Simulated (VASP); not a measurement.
# BaAlGe (P1) in VASP: further runs

Runs on BaAlGe. Level: PBEsol. Tasks: single point.

Program: VASP 6.6.1. These are calculated values, not measurements. Logs are shortened: lines on timing, memory, paths and dates and some standing lists are left out, and cuts for length are marked.

## Step 1: The cell of the first run

The typed cell holds 3 atoms: a = 4.357 Å, b = 4.356 Å, c = 5.191 Å, α = 91.15°, β = 89.77°, γ = 120.23°.

## Step 2: Single point, PBEsol

INCAR

```
SYSTEM = BaAlGe
  ALGO = Normal
  EDIFF = 1E-6
  ENCUT = 520
  GGA = PS
  ISIF = 2
  ISMEAR = 0
  LASPH = .True.
  LCHARG = .False.
  LREAL = .False.
  LWAVE = .False.
  NBANDS = 20
  NELM = 60
  PREC = Accurate
  SIGMA = 0.1
```

KPOINTS

```
k-points
0
Gamma
  1 1 1
  0 0 0
```

POSCAR

```
BaAlGe
1.0
    4.3565624380     -0.0087235765      0.0086088914
   -2.1858360579      3.7681217009     -0.0434794471
    0.0103398215     -0.0543305631      5.1905193609
Ba Al Ge
1 1 1
Direct
    0.0194266372      0.0276933527     -0.0149817307
    0.6898229246      0.3379382973      0.5152002809
    0.3574131938      0.6960104617      0.5441350097
```

Potentials or basis: VASP PAW PBE potentials, release 64 (Ba_sv, Al, Ge_d).

Run with:

```console
> cat potpaw_PBE.64/Ba_sv/POTCAR potpaw_PBE.64/Al/POTCAR potpaw_PBE.64/Ge_d/POTCAR > POTCAR
> mpirun -np 1 vasp_gam > vasp.out
```

OUTCAR:

```text
SYSTEM = BaAlGe
   EDIFF = 1E-6
   ENCUT = 520
   GGA = PS
   ISIF = 2
   ISMEAR = 0
   LASPH = .True.
   LREAL = .False.
   NELM = 60
   PREC = Accurate

 ion  position               nearest neighbor table
   1  0.019  0.028  0.985-   3 3.37   3 3.39   3 3.44   2 3.46   2 3.52   2 3.53   2 3.64   2 3.72
                             3 3.80   2 3.82
   2  0.690  0.338  0.515-   3 2.42   3 2.52   3 2.61   1 3.46   1 3.52   1 3.53   1 3.64   1 3.72
                             1 3.82
   3  0.357  0.696  0.544-   2 2.42   2 2.52   2 2.61   1 3.37   1 3.39   1 3.44   1 3.80

  LATTYP: Found a triclinic cell.
 ALAT       =     4.3564332759
 B/A-ratio  =     0.9965118821
 C/A-ratio  =     1.1915284061
 COS(alpha) =     0.0160997883
 COS(beta)  =     0.0200326153
 COS(gamma) =     0.4982222169

  Lattice vectors:

 A1 = (  -2.1858360579,   3.7681217009,  -0.0434794471)
 A2 = (   2.1707263801,   3.7593981244,  -0.0348705557)
 A3 = (  -0.0103398215,   0.0543305631,  -5.1905193609)

Analysis of symmetry for initial positions (statically):
=====================================================================
 Subroutine PRICEL returns:
 Original cell was already a primitive cell.

 Routine SETGRP: Setting up the symmetry group for a
 triclinic supercell.

 Subroutine GETGRP returns: Found  1 space group operations
 (whereof  1 operations were pure point group operations)
 out of a pool of  2 trial point group operations.

The static configuration has the point symmetry C_1 .

Analysis of symmetry for dynamics (positions and initial velocities):
=====================================================================
 Subroutine PRICEL returns:
 Original cell was already a primitive cell.

 Routine SETGRP: Setting up the symmetry group for a
 triclinic supercell.

 Subroutine GETGRP returns: Found  1 space group operations
 (whereof  1 operations were pure point group operations)
 out of a pool of  2 trial point group operations.

The dynamic configuration has the point symmetry C_1 .

 Subroutine INISYM returns: Found  1 space group operations
 (whereof  1 operations are pure point group operations),
 and found     1 'primitive' translations

----------------------------------------------------------------------------------------

                                     Primitive cell

  volume of cell :      85.0993

  direct lattice vectors                    reciprocal lattice vectors
     4.356562438 -0.008723576  0.008608891     0.229803875  0.133316916  0.000937681
    -2.185836058  3.768121701 -0.043479447     0.000526587  0.265721757  0.002780332
     0.010339822 -0.054330563  5.190519361    -0.000376737  0.002004756  0.192680683

  length of vectors
     4.356579678  4.356433276  5.190813998     0.265676683  0.265736824  0.192691480

  position of ions in fractional coordinates (direct lattice)
     0.019426637  0.027693353  0.985018269
     0.689822925  0.337938297  0.515200281
     0.357413194  0.696010462  0.544135010

  ion indices of the primitive-cell ions
   primitive index   ion index
                 1           1
                 2           2
                 3           3

----------------------------------------------------------------------------------------

 KPOINTS: k-points

Automatic generation of k-mesh.
 Grid dimensions read from file:
 generate k-points for:    1    1    1

 Generating k-lattice:

  Cartesian coordinates                     Fractional coordinates (reciprocal lattice)
     0.229803875  0.133316916  0.000937681     1.000000000  0.000000000  0.000000000
     0.000526587  0.265721757  0.002780332    -0.000000000  1.000000000  0.000000000
    -0.000376737  0.002004756  0.192680683    -0.000000000  0.000000000  1.000000000

  Length of vectors
     0.265676683  0.265736824  0.192691480

  Shift w.r.t. Gamma in fractional coordinates (k-lattice)
     0.000000000  0.000000000  0.000000000

 Subroutine IBZKPT returns following result:
 ===========================================

 Found      1 irreducible k-points:

 Following reciprocal coordinates:
            Coordinates               Weight
  0.000000  0.000000  0.000000      1.000000
   k-points           NKPTS =      1   k-points in BZ     NKDIM =      1   number of bands    NBANDS=     20
   number of dos      NEDOS =    301   number of ions     NIONS =      3
   total plane-waves  NPLWV =  40960
   dimension x,y,z NGX =    32 NGY =   32 NGZ =   40
   dimension x,y,z NGXF=    64 NGYF=   64 NGZF=   80
   ions per type =               1   1   1
   NGX,Y,Z   is equivalent  to a cutoff of  12.21, 12.21, 12.81 a.u.
   NGXF,Y,Z  is equivalent  to a cutoff of  24.42, 24.42, 25.62 a.u.
 SYSTEM =  BaAlGe
   PREC   = accura    normal or accurate (medium, high low for compatibility)
   ISTART =      0    job   : 0-new  1-cont  2-samecut
   ICHARG =      2    charge: 1-file 2-atom 10-const
   ISPIN  =      1    spin polarized calculation?
   LNONCOLLINEAR =      F non collinear calculations
   LSORBIT =      F    spin-orbit coupling
   LASPH  =      T    aspherical Exc in radial PAW
   ENCUT  =  520.0 eV  38.22 Ry    6.18 a.u.   8.10  8.10  9.65*2*pi/ulx,y,z
   NELM   =     60;   NELMIN=  2; NELMDL= -5     # of ELM steps
   EDIFF  = 0.1E-05   stopping-criterion for ELM
   LREAL  =      F    real-space projection
   EDIFFG = 0.1E-04   stopping-criterion for IOM
   NSW    =      0    number of steps for IOM
   IBRION =     -1    ionic relax: 0-MD 1-quasi-New 2-CG
   NFREE  =      0    steps in history (QN), initial steepest desc. (CG)
   ISIF   =      2    stress and relaxation
   ISYM   =      2    0-nonsym 1-usesym 2-fastsym
   POTIM  = 0.5000    time-step for ionic-motion
   TEBEG  =    0.0;   TEEND  =   0.0 temperature during run
   PSTRESS=    0.0 pullay stress
   NELECT =      27.0000    total number of electrons
   NUPDOWN=      -1.0000    fix difference up-down
   EMIN   =  10.00;   EMAX   =-10.00  energy-range for DOS
   EFERMI =   0.00;   METHOD = LEGACY
   ISMEAR =     0;   SIGMA  =   0.10  broadening in eV -4-tet -1-fermi 0-gaus
   EFERMI_NEDOS =   21; number of points for ismear=-14 and -15
   IALGO  =     38    algorithm
   IMIX   =      4    mixing-type and parameters
     AMIX     =   0.40;   BMIX     =  1.00
     AMIX_MAG =   1.60;   BMIX_MAG =  1.00
  volume/ion in A,a.u.               =      28.37       191.43
  Fermi-wavevector in a.u.,A,eV,Ry     =   1.116574  2.110019 16.962888  1.246737
  Thomas-Fermi vector in A             =   2.253189
   LORBIT       =      0    0 simple, 1 ext, 2 COOP (PROOUT), +10 PAW based schemes
   GGA     = PS    functional components
   LHFCALC =     F    Hartree Fock is set to
   AEXX    =    0.0000 exact exchange contribution
   IVDW    =     0    specifies the selected vdW correction
   LEPSILON=     F    determine dielectric tensor
   LRPA    =     F    only Hartree local field effects (RPA)
 non-spin polarized calculation
 Gauss-broadening in eV      SIGMA  =   0.10
  energy-cutoff  :      520.00
  volume of cell :       85.10
 maximum number of plane-waves:      1134
   NGX = 17   NGY = 17   NGZ = 19

 number of electron      26.9999996 magnetization

 Free energy of the ion-electron system (eV)
  ---------------------------------------------------
  ext. energy  EPLUGINS =         0.00000000
  ---------------------------------------------------
  free energy    TOTEN  =        -4.63628100 eV

  energy without entropy =       -4.57986204  energy(sigma->0) =       -4.60807152

 E-fermi :   3.6588     XC(G=0):  -9.2643

 val. band max:        3.6587533143   @ k =   0.0000   0.0000   0.0000
 cond. band min:       4.5048713394   @ k =   0.0000   0.0000   0.0000
 fundamental gap:      0.8461180251
 Fermi energy:         3.6587533144

 k-point     1 :       0.0000    0.0000    0.0000
  band No.  band energies     occupation
      1     -23.5980      2.00000
      2     -19.3873      2.00000
      3     -19.3320      2.00000
      4     -19.3290      2.00000
      5     -19.2301      2.00000
      6     -19.2279      2.00000
[... 12 lines left out ...]
     19       7.9631      0.00000
     20       8.1374      0.00000

------------------------ aborting loop because EDIFF is reached ----------------------------------------

  FORCE on cell =-STRESS in cart. coord.  units (eV):
  Direction    XX          YY          ZZ          XY          YZ          ZX
  --------------------------------------------------------------------------------------
  -------------------------------------------------------------------------------------
  Total        8.9226148      8.6503667     -0.0203118     -0.2457271     -0.0641441      0.0976564
  in kB      167.9874326    162.8617758     -0.3824126     -4.6263423     -1.2076506      1.8385911
  external PRESSURE =     110.1555986 kB  Pullay stress =       0.0000000 kB

 VOLUME and BASIS-vectors are now :
 -----------------------------------------------------------------------------
  energy-cutoff  :      520.00
  volume of cell :       85.10
      direct lattice vectors                 reciprocal lattice vectors
     4.356562438 -0.008723576  0.008608891     0.229803875  0.133316916  0.000937681
    -2.185836058  3.768121701 -0.043479447     0.000526587  0.265721757  0.002780332
     0.010339822 -0.054330563  5.190519361    -0.000376737  0.002004756  0.192680683

 POSITION                                       TOTAL-FORCE (eV/Angst)
 -----------------------------------------------------------------------------------
      0.03429      0.05067      5.11172         0.111301     -0.082159     -2.019644
      2.27191      1.23938      2.66540        -0.436205      0.954759      0.233935
      0.04135      2.58997      2.79716         0.324905     -0.872600      1.785709
 -----------------------------------------------------------------------------------
    total drift:                                0.000075     -0.000863      0.000339

  FREE ENERGIE OF THE ION-ELECTRON SYSTEM (eV)
  ---------------------------------------------------
  free  energy   TOTEN  =        -4.6362809970 eV

  energy  without entropy=       -4.5798620382  energy(sigma->0) =       -4.60807152
```

Wall time 4.3 s (1 thread of Intel Xeon 6975P-C (Granite Rapids), shared host); peak memory 0.18 GiB.

Results:

| Quantity | Value |
| --- | --- |
| Free energy | -4.6363 eV |
| Pressure | 11.0 GPa |
| Largest force | 2.024 eV/Å |

Forces on the atoms (eV/Å):
```
Ba   0.111 -0.082 -2.020
Al  -0.436  0.955  0.234
Ge   0.325 -0.873  1.786
```

Caveat: the k points lie up to 1.67 Å⁻¹ apart; the PAW data sets were made with another functional, which shifts forces and pressure a little; spin-orbit coupling is left out, which moves the levels of the heavy elements.

## Step 3: Single point, PBEsol

INCAR

```
PREC = Accurate
ENCUT = 520
EDIFF = 1E-6
ISMEAR = 0
SIGMA = 0.1
LREAL = False
LASPH = True
NELM = 60
ALGO = Normal
ISIF = 2
LWAVE = False
LCHARG = False
GGA = PS
NBANDS = 20
```

KPOINTS

```
regular mesh
0
Gamma
  2 2 2
```

POSCAR is that of step 2.

Potentials or basis: VASP PAW PBE potentials, release 64 (Ba_sv, Al, Ge_d).

Run with:

```console
> cat potpaw_PBE.64/Ba_sv/POTCAR potpaw_PBE.64/Al/POTCAR potpaw_PBE.64/Ge_d/POTCAR > POTCAR
> mpirun -np 1 vasp_std > vasp.out
```

OUTCAR:

```text
PREC = Accurate
   ENCUT = 520
   EDIFF = 1E-6
   ISMEAR = 0
   LREAL = False
   LASPH = True
   NELM = 60
   ISIF = 2
   GGA = PS

 ion  position               nearest neighbor table
   1  0.019  0.028  0.985-   3 3.37   3 3.39   3 3.44   2 3.46   2 3.52   2 3.53   2 3.64   2 3.72
                             3 3.80   2 3.82
   2  0.690  0.338  0.515-   3 2.42   3 2.52   3 2.61   1 3.46   1 3.52   1 3.53   1 3.64   1 3.72
                             1 3.82
   3  0.357  0.696  0.544-   2 2.42   2 2.52   2 2.61   1 3.37   1 3.39   1 3.44   1 3.80

  LATTYP: Found a triclinic cell.
 ALAT       =     4.3564332759
 B/A-ratio  =     0.9965118821
 C/A-ratio  =     1.1915284061
 COS(alpha) =     0.0160997883
 COS(beta)  =     0.0200326153
 COS(gamma) =     0.4982222169

  Lattice vectors:

 A1 = (  -2.1858360579,   3.7681217009,  -0.0434794471)
 A2 = (   2.1707263801,   3.7593981244,  -0.0348705557)
 A3 = (  -0.0103398215,   0.0543305631,  -5.1905193609)

[... 153 lines left out ...]
  ext. energy  EPLUGINS =         0.00000000
  ---------------------------------------------------
  free energy    TOTEN  =       -11.71190730 eV

  energy without entropy =      -11.66631027  energy(sigma->0) =      -11.68910878

 E-fermi :   3.4357     XC(G=0):  -9.3671

 val. band max:        3.4083279458   @ k =   0.5000  -0.0000   0.5000
 cond. band min:       3.4705876116   @ k =   0.0000   0.5000   0.5000
 fundamental gap:      0.0622596659
 Fermi energy:         3.4357471235

 k-point     1 :       0.0000    0.0000    0.0000
  band No.  band energies     occupation
      1     -23.8805      2.00000
      2     -19.9617      2.00000
      3     -19.9394      2.00000
      4     -19.9340      2.00000
      5     -19.9104      2.00000
      6     -19.9064      2.00000
[... 173 lines left out ...]
     19       9.5134      0.00000
     20       9.8620      0.00000

------------------------ aborting loop because EDIFF is reached ----------------------------------------

  FORCE on cell =-STRESS in cart. coord.  units (eV):
  Direction    XX          YY          ZZ          XY          YZ          ZX
  --------------------------------------------------------------------------------------
  -------------------------------------------------------------------------------------
  Total       -0.7229945      0.7731507     -2.5049599      0.3605818      0.1188313      0.0521174
  in kB      -13.6119280     14.5562270    -47.1612635      6.7887278      2.2372546      0.9812214
  external PRESSURE =     -15.4056548 kB  Pullay stress =       0.0000000 kB

 VOLUME and BASIS-vectors are now :
 -----------------------------------------------------------------------------
  energy-cutoff  :      520.00
  volume of cell :       85.10
      direct lattice vectors                 reciprocal lattice vectors
     4.356562438 -0.008723576  0.008608891     0.229803875  0.133316916  0.000937681
    -2.185836058  3.768121701 -0.043479447     0.000526587  0.265721757  0.002780332
     0.010339822 -0.054330563  5.190519361    -0.000376737  0.002004756  0.192680683

 POSITION                                       TOTAL-FORCE (eV/Angst)
 -----------------------------------------------------------------------------------
      0.03429      0.05067      5.11172         0.089318     -0.095130      0.139306
      2.27191      1.23938      2.66540        -0.309138      0.594766     -0.164771
      0.04135      2.58997      2.79716         0.219820     -0.499635      0.025464
 -----------------------------------------------------------------------------------
    total drift:                               -0.000119     -0.000560      0.000642

  FREE ENERGIE OF THE ION-ELECTRON SYSTEM (eV)
  ---------------------------------------------------
  free  energy   TOTEN  =       -11.7119073011 eV

  energy  without entropy=      -11.6663102673  energy(sigma->0) =      -11.68910878
```

OSZICAR:

```text
N       E                     dE             d eps       ncg     rms          rms(c)
DAV:   1     0.202464291554E+03    0.20246E+03   -0.12699E+04   400   0.213E+03
DAV:   2     0.121897262953E+02   -0.19027E+03   -0.18403E+03   352   0.559E+02
DAV:   3    -0.111132125323E+02   -0.23303E+02   -0.23090E+02   384   0.120E+02
DAV:   4    -0.120515317070E+02   -0.93832E+00   -0.93571E+00   444   0.249E+01
DAV:   5    -0.120828073145E+02   -0.31276E-01   -0.31271E-01   424   0.445E+00    0.508E+00
DAV:   6    -0.117679267043E+02    0.31488E+00   -0.68422E-01   416   0.303E+00    0.291E+00
DAV:   7    -0.117185920900E+02    0.49335E-01   -0.16893E-01   376   0.290E+00    0.100E+00
DAV:   8    -0.117168373497E+02    0.17547E-02   -0.58047E-02   368   0.155E+00    0.375E-01
DAV:   9    -0.117120515903E+02    0.47858E-02   -0.10968E-02   392   0.587E-01    0.112E-01
DAV:  10    -0.117119091247E+02    0.14247E-03   -0.16802E-03   440   0.345E-01    0.507E-02
DAV:  11    -0.117119053509E+02    0.37738E-05   -0.12384E-04   400   0.582E-02    0.233E-02
DAV:  12    -0.117119069813E+02   -0.16303E-05   -0.14184E-05   412   0.384E-02    0.575E-03
DAV:  13    -0.117119073011E+02   -0.31989E-06   -0.14034E-06   260   0.741E-03
   1 F= -.11711907E+02 E0= -.11689109E+02  d E =-.455970E-01
```

stdout:

```text
POSCAR found type information on POSCAR BaAlGe
 POSCAR found :  3 types and       3 ions
 scaLAPACK will be used
 -----------------------------------------------------------------------------
|                                                                             |
|                                                                             |
|     You enforced a specific xc type in the INCAR file but a different       |
|     I HOPE YOU KNOW WHAT YOU ARE DOING!                                     |
|                                                                             |
 -----------------------------------------------------------------------------

 LDA part: xc-table for (Slater+PW92), standard interpolation
 POSCAR, INCAR and KPOINTS ok, starting setup
 FFT: planning ... GRIDC
 FFT: planning ... GRID_SOFT
 FFT: planning ... GRID
 WAVECAR not read
 entering main loop
```

Wall time 9.9 s (1 thread of Intel Xeon 6975P-C (Granite Rapids), shared host); peak memory 0.2 GiB.

Results:

- Free energy: -11.7119 eV
- Pressure: -1.5 GPa
- Largest force: 0.690 eV/Å

Forces in eV/Å, atoms in the order of the input:
```
Ba   0.089 -0.095  0.139
Al  -0.309  0.595 -0.165
Ge   0.220 -0.500  0.025
```

Levels at points of the mesh, in eV from the Fermi level:
| k point | band 12 | band 13 | band 14 | band 15 | band 16 | band 17 |
| --- | --- | --- | --- | --- | --- | --- |
| (0.00, 0.00, 0.00) | -0.73 | -0.37 | -0.03 | 1.01 | 3.05 | 3.43 |
| (0.50, 0.00, 0.00) | -1.25 | -1.17 | -0.03 | 1.90 | 2.76 | 3.37 |
| (0.00, 0.50, 0.00) | -1.18 | -1.08 | 0.05 | 1.78 | 2.76 | 3.31 |
| (0.50, 0.50, 0.00) | -1.33 | -1.25 | -0.07 | 2.02 | 2.81 | 3.41 |
| (0.00, 0.00, 0.50) | -0.47 | -0.06 | 1.04 | 1.87 | 2.25 | 2.72 |
| (0.50, 0.00, 0.50) | -1.72 | -0.88 | -0.03 | 1.53 | 3.75 | 4.56 |
| (0.00, 0.50, 0.50) | -1.68 | -0.97 | 0.03 | 1.67 | 3.71 | 4.62 |
| (0.50, 0.50, 0.50) | -1.77 | -0.85 | -0.05 | 1.47 | 3.75 | 4.54 |

Caveat: the k points lie up to 0.83 Å⁻¹ apart; the PAW data sets were made with another functional, which shifts forces and pressure a little; spin-orbit coupling is left out, which moves the levels of the heavy elements.

[end of part 1 of 3]
